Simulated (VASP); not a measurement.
# NaF (Villiaumite) (Fm-3m) in VASP: further runs

The runs below take NaF (Villiaumite) through single point, relaxation of cell and atoms, with BLYP+D3(BJ).

Everything below comes from runs of VASP 6.6.1. Logs are shortened: lines on timing, memory, paths and dates and some standing lists are left out, and cuts for length are marked.

## (1) Starting point

The structure is cubic, space group Fm-3m (No. 225). Conventional cell: a = 4.555 Å, b = 4.555 Å, c = 4.555 Å, α = 90.00°, β = 90.00°, γ = 90.00°. Around Na (site symmetry m-3m) lie 6 F at 2.28 Å. F (site symmetry m-3m) has 6 Na at 2.28 Å as nearest neighbours.

## (2) Single point, BLYP+D3(BJ)

File INCAR:

```
SYSTEM = NaF
AGGAC = 1.0 ; AGGAX = 1.0
ALDAC = 0.0 ; ALDAX = 1.0
ALGO = Normal ; EDIFF = 1E-6
ENCUT = 520 ; GGA = B5
ISIF = 2 ; ISMEAR = 0
IVDW = 12 ; LASPH = .True.
LCHARG = .False. ; LREAL = .False.
LWAVE = .False. ; NBANDS = 14
NELM = 100 ; PREC = Accurate
SIGMA = 0.02 ; VDW_A1 = 0.4298
VDW_A2 = 4.2359 ; VDW_S6 = 1.0
VDW_S8 = 2.6996
```

File KPOINTS:

```
k-points
0
Gamma
  8 8 8
  0 0 0
```

File POSCAR:

```
NaF
1.0
    0.0000000000      2.2776138344      2.2776138344
    2.2776138344      0.0000000000      2.2776138344
    2.2776138344      2.2776138344      0.0000000000
Na F
1 1
Direct
    0.0000000000      0.0000000000      0.0000000000
    0.5000000000      0.5000000000      0.5000000000
```

Potentials or basis: VASP PAW PBE potentials, release 64 (Na_pv, F).

Command:

```bash
$ cat potpaw_PBE.64/Na_pv/POTCAR potpaw_PBE.64/F/POTCAR > POTCAR
$ mpirun -np 1 vasp_std > vasp.out
```

OUTCAR:

```text
SYSTEM = NaF
   EDIFF = 1E-6
   ENCUT = 520
   GGA = B5
   ISIF = 2
   ISMEAR = 0
   IVDW = 12
   LASPH = .True.
   LREAL = .False.
   NELM = 100
   PREC = Accurate
 IVDW          = 12

 ion  position               nearest neighbor table
   1  0.000  0.000  0.000-   2 2.28   2 2.28   2 2.28   2 2.28   2 2.28   2 2.28
   2  0.500  0.500  0.500-   1 2.28   1 2.28   1 2.28   1 2.28   1 2.28   1 2.28

  LATTYP: Found a face centered cubic cell.
 ALAT       =     4.5552276688

  Lattice vectors:

 A1 = (   0.0000000000,   2.2776138344,   2.2776138344)
 A2 = (   2.2776138344,   0.0000000000,   2.2776138344)
 A3 = (   2.2776138344,   2.2776138344,   0.0000000000)

Analysis of symmetry for initial positions (statically):
=====================================================================
 Subroutine PRICEL returns:
 Original cell was already a primitive cell.

 Routine SETGRP: Setting up the symmetry group for a
 face centered cubic supercell.

 Subroutine GETGRP returns: Found 48 space group operations
 (whereof 48 operations were pure point group operations)
 out of a pool of 48 trial point group operations.

The static configuration has the point symmetry O_h .

Analysis of symmetry for dynamics (positions and initial velocities):
=====================================================================
 Subroutine PRICEL returns:
 Original cell was already a primitive cell.

 Routine SETGRP: Setting up the symmetry group for a
 face centered cubic supercell.

 Subroutine GETGRP returns: Found 48 space group operations
 (whereof 48 operations were pure point group operations)
 out of a pool of 48 trial point group operations.

The dynamic configuration has the point symmetry O_h .

 Subroutine INISYM returns: Found 48 space group operations
 (whereof 48 operations are pure point group operations),
 and found     1 'primitive' translations

----------------------------------------------------------------------------------------

                                     Primitive cell

  volume of cell :      23.6304

  direct lattice vectors                    reciprocal lattice vectors
     0.000000000  2.277613834  2.277613834    -0.219527996  0.219527996  0.219527996
     2.277613834  0.000000000  2.277613834     0.219527996 -0.219527996  0.219527996
     2.277613834  2.277613834  0.000000000     0.219527996  0.219527996 -0.219527996

  length of vectors
     3.221032374  3.221032374  3.221032374     0.380233642  0.380233642  0.380233642

  position of ions in fractional coordinates (direct lattice)
     0.000000000  0.000000000  0.000000000
     0.500000000  0.500000000  0.500000000

  ion indices of the primitive-cell ions
   primitive index   ion index
[... 89 lines left out ...]
   ISMEAR =     0;   SIGMA  =   0.02  broadening in eV -4-tet -1-fermi 0-gaus
   EFERMI_NEDOS =   21; number of points for ismear=-14 and -15
   IALGO  =     38    algorithm
   IMIX   =      4    mixing-type and parameters
     AMIX     =   0.40;   BMIX     =  1.00
     AMIX_MAG =   1.60;   BMIX_MAG =  1.00
  volume/ion in A,a.u.               =      11.82        79.73
  Fermi-wavevector in a.u.,A,eV,Ry     =   1.374973  2.598322 25.722495  1.890550
  Thomas-Fermi vector in A             =   2.500351
   LORBIT       =      0    0 simple, 1 ext, 2 COOP (PROOUT), +10 PAW based schemes
   GGA     = B5    functional components
   LHFCALC =     F    Hartree Fock is set to
   AEXX    =    0.0000 exact exchange contribution
   IVDW    =    12    specifies the selected vdW correction
   LEPSILON=     F    determine dielectric tensor
   LRPA    =     F    only Hartree local field effects (RPA)
 non-spin polarized calculation
 Gauss-broadening in eV      SIGMA  =   0.02
  energy-cutoff  :      520.00
  volume of cell :       23.63
 maximum number of plane-waves:       652
   NGX = 11   NGY = 11   NGZ = 11

 number of electron      14.0000002 magnetization

 Free energy of the ion-electron system (eV)
  ---------------------------------------------------
  ext. energy  EPLUGINS =         0.00000000
  ---------------------------------------------------
  free energy    TOTEN  =        -8.36740952 eV

  energy without entropy =       -8.36740952  energy(sigma->0) =       -8.36740952

 E-fermi :  -1.5090     XC(G=0):  -9.2425

 val. band max:       -1.7211531074   @ k =   0.0000   0.0000   0.0000
 cond. band min:       4.9598650935   @ k =   0.0000   0.0000   0.0000
 fundamental gap:      6.6810182009
 Fermi energy:        -1.5090395408

 k-point     1 :       0.0000    0.0000    0.0000
  band No.  band energies     occupation
      1     -20.8495      2.00000
      2     -20.6410      2.00000
      3     -20.6410      2.00000
      4     -20.6410      2.00000
      5      -1.7212      2.00000
      6      -1.7212      2.00000
      7      -1.7212      2.00000
      8       4.9599      0.00000
      9      17.6266      0.00000
     10      17.6266      0.00000
     11      17.6266      0.00000
     12      21.0306      0.00000
     13      22.7689      0.00000
     14      22.7689      0.00000
[... 377 lines left out ...]
      1     -21.4007      2.00000
      2     -20.7050      2.00000
      3     -20.6770      2.00000
      4     -19.8992      2.00000
      5      -3.1123      2.00000
      6      -2.3368      2.00000
      7      -2.0879      2.00000
      8      10.5334      0.00000
      9      11.5071      0.00000
     10      15.9164      0.00000
     11      17.8291      0.00000
     12      21.0082      0.00000
     13      22.1181      0.00000
     14      27.0544      0.00000

 [... further k-points ...]

------------------------ aborting loop because EDIFF is reached ----------------------------------------

 Edisp (eV)   -0.82874

 E8    (eV) :    -0.6057

  FORCE on cell =-STRESS in cart. coord.  units (eV):
  Direction    XX          YY          ZZ          XY          YZ          ZX
  --------------------------------------------------------------------------------------
  -------------------------------------------------------------------------------------
  Total      -0.02876    -0.02876    -0.02876    -0.00000     0.00000    -0.00000
  in kB      -1.95031    -1.95031    -1.95031    -0.00000     0.00000    -0.00000
  external pressure =       -1.95 kB  Pullay stress =        0.00 kB

 VOLUME and BASIS-vectors are now :
 -----------------------------------------------------------------------------
  energy-cutoff  :      520.00
  volume of cell :       23.63
      direct lattice vectors                 reciprocal lattice vectors
     0.000000000  2.277613834  2.277613834    -0.219527996  0.219527996  0.219527996
     2.277613834  0.000000000  2.277613834     0.219527996 -0.219527996  0.219527996
     2.277613834  2.277613834  0.000000000     0.219527996  0.219527996 -0.219527996

 POSITION                                       TOTAL-FORCE (eV/Angst)
 -----------------------------------------------------------------------------------
      0.00000      0.00000      0.00000         0.000000      0.000000      0.000000
      2.27761      2.27761      2.27761         0.000000     -0.000000     -0.000000
 -----------------------------------------------------------------------------------
    total drift:                                0.000000     -0.000000      0.000000

  FREE ENERGIE OF THE ION-ELECTRON SYSTEM (eV)
  ---------------------------------------------------
  free  energy   TOTEN  =        -9.1961528656 eV

  energy  without entropy=       -9.1961528656  energy(sigma->0) =       -9.19615287
```

OSZICAR:

```text
N       E                     dE             d eps       ncg     rms          rms(c)
DAV:   1     0.107300251130E+03    0.10730E+03   -0.78162E+03   824   0.125E+03
DAV:   2    -0.422998327607E+01   -0.11153E+03   -0.10408E+03   908   0.342E+02
DAV:   3    -0.936263081945E+01   -0.51326E+01   -0.51239E+01  1010   0.677E+01
DAV:   4    -0.939994905675E+01   -0.37318E-01   -0.37317E-01   908   0.617E+00
DAV:   5    -0.940031843004E+01   -0.36937E-03   -0.36937E-03   998   0.624E-01    0.575E+00
DAV:   6    -0.839982249954E+01    0.10005E+01   -0.33369E+00   970   0.162E+01    0.179E+00
DAV:   7    -0.837869139875E+01    0.21131E-01   -0.31594E-02   848   0.213E+00    0.104E+00
DAV:   8    -0.836727647151E+01    0.11415E-01   -0.25402E-02   836   0.315E+00    0.142E-01
DAV:   9    -0.836749522284E+01   -0.21875E-03   -0.27072E-03   986   0.483E-01    0.102E-01
DAV:  10    -0.836740749201E+01    0.87731E-04   -0.45876E-04   866   0.248E-01    0.105E-02
DAV:  11    -0.836740967231E+01   -0.21803E-05   -0.22186E-05   944   0.599E-02    0.309E-03
DAV:  12    -0.836740951577E+01    0.15653E-06   -0.52928E-07   668   0.900E-03
   1 F= -.91961529E+01 E0= -.91961529E+01  d E =-.930710E-53
```

stdout:

```text
POSCAR found type information on POSCAR NaF
 POSCAR found :  2 types and       2 ions
 scaLAPACK will be used
 -----------------------------------------------------------------------------
|                                                                             |
|                                                                             |
|     You enforced a specific xc type in the INCAR file but a different       |
|     I HOPE YOU KNOW WHAT YOU ARE DOING!                                     |
|                                                                             |
 -----------------------------------------------------------------------------

 LDA part: xc-table for (Slater(with rela. corr.)+VWN5), standard interpolation
 POSCAR, INCAR and KPOINTS ok, starting setup
 FFT: planning ... GRIDC
 FFT: planning ... GRID_SOFT
 FFT: planning ... GRID
 WAVECAR not read
 entering main loop
```

Wall time 13 s (1 thread of AMD EPYC 7R43 (Zen 3), shared host); peak memory 0.11 GiB.

Results:

| Quantity | Value |
| --- | --- |
| Free energy | -9.1962 eV |
| Pressure | -0.2 GPa |
| Band gap on the k mesh | 6.68 eV, direct |
| Dispersion energy per atom | -0.414 eV |

Caveat: the PAW data sets were made with another functional, which shifts forces and pressure a little. As with any semilocal functional, this BLYP gap is likely too small.

## (3) Relaxation of cell and atoms, BLYP+D3(BJ)

This run uses another cell than the first one, of 12.33 Å³/atom, 1.043 times its volume.

File INCAR:

```
AGGAC    = 1.0          
AGGAX    = 1.0          
ALDAC    = 0.0          
ALDAX    = 1.0          
ALGO     = Normal         # electronic algorithm
EDIFF    = 1E-7           # SCF threshold, eV
EDIFFG   = -0.005         # ionic threshold
ENCUT    = 600            # plane-wave cutoff, eV
GGA      = B5             # functional
IBRION   = 2              # ionic algorithm
ISIF     = 3              # what is computed and relaxed
ISMEAR   = 0              # smearing method
IVDW     = 12             # dispersion correction
LASPH    = True           # aspherical terms in the spheres
LCHARG   = False          # write CHGCAR
LREAL    = False          # projectors in reciprocal space
LWAVE    = False          # write WAVECAR
NELM     = 100            # most SCF steps
NSW      = 80             # ionic steps
PREC     = Accurate       # precision mode
SIGMA    = 0.02           # smearing width, eV
VDW_A1   = 0.4298       
VDW_A2   = 4.2359       
VDW_S6   = 1.0          
VDW_S8   = 2.6996
```

File KPOINTS:

```
k-points
0
Gamma
  8 8 8
```

File POSCAR:

```
NaF
1.0
    0.0000000000      2.3100000000      2.3100000000
    2.3100000000      0.0000000000      2.3100000000
    2.3100000000      2.3100000000      0.0000000000
Na F
1 1
Direct
    0.0000000000      0.0000000000      0.0000000000
    0.5000000000      0.5000000000      0.5000000000
```

Potentials or basis: VASP PAW PBE potentials, release 64 (Na_pv, F).

Command:

```bash
$ cat potpaw_PBE.64/Na_pv/POTCAR potpaw_PBE.64/F/POTCAR > POTCAR
$ mpirun -np 1 vasp_std > vasp.out
```

It took 61 s on 1 thread of AMD EPYC 7R43 (Zen 3), shared host; peak memory 0.13 GiB.

The run converged. Its results:

```
Free energy                            : -9.2001 eV
Relaxed volume                         : 11.76 Å³/atom
Relaxed cell                           : a = 3.216 Å, b = 3.216 Å, c = 3.216 Å, α = 60.00°, β = 60.00°, γ = 60.00°
Space group after relaxing (to 0.05 Å) : Fm-3m (No. 225)
Energy gained by relaxing              : 4.4 meV/atom
Ionic steps                            : 4
Pressure after relaxing                : 0.0 GPa
Band gap on the k mesh                 : 6.71 eV, direct
Dispersion energy per atom             : -0.416 eV
```

The path:
```tsv
step	energy change (eV)	largest force (eV/Å)	pressure (GPa)	volume (Å³)
1	0.0000	0.0000	-2.42	24.65
2	-0.0071	0.0000	-1.10	23.99
3	-0.0085	0.0000	0.35	23.38
4	-0.0087	0.0000	-0.03	23.52
```

Final structure:
```cif
data_structure
_symmetry_space_group_name_H-M 'P 1'
_symmetry_Int_Tables_number 1
_cell_length_a 3.2162
_cell_length_b 3.2162
_cell_length_c 3.2162
_cell_angle_alpha 60.000
_cell_angle_beta 60.000
_cell_angle_gamma 60.000
_cell_volume 23.52
loop_
_atom_site_label
_atom_site_type_symbol
_atom_site_fract_x
_atom_site_fract_y
_atom_site_fract_z
_atom_site_occupancy
Na1 Na 0.00000 0.00000 0.00000 1
F1 F 0.50000 0.50000 0.50000 1
```

Levels at points of the mesh, in eV from the valence-band top:
| k point | band 4 | band 5 | band 6 | band 7 | band 8 | band 9 | band 10 | band 11 |
| --- | --- | --- | --- | --- | --- | --- | --- | --- |
| (0.00, 0.00, 0.00) | -18.90 | 0.00 | 0.00 | 0.00 | 6.71 | 19.38 | 19.38 | 19.38 |
| (0.50, 0.00, 0.00) | -18.01 | -1.70 | -0.28 | -0.28 | 11.26 | 13.03 | 20.68 | 20.68 |
| (0.50, 0.50, 0.00) | -18.84 | -1.34 | -0.43 | -0.43 | 13.68 | 13.76 | 14.11 | 20.46 |

Caveat: the PAW data sets were made with another functional, which shifts forces and pressure a little. BLYP gaps usually lie below the measured ones, often by a third to a half.
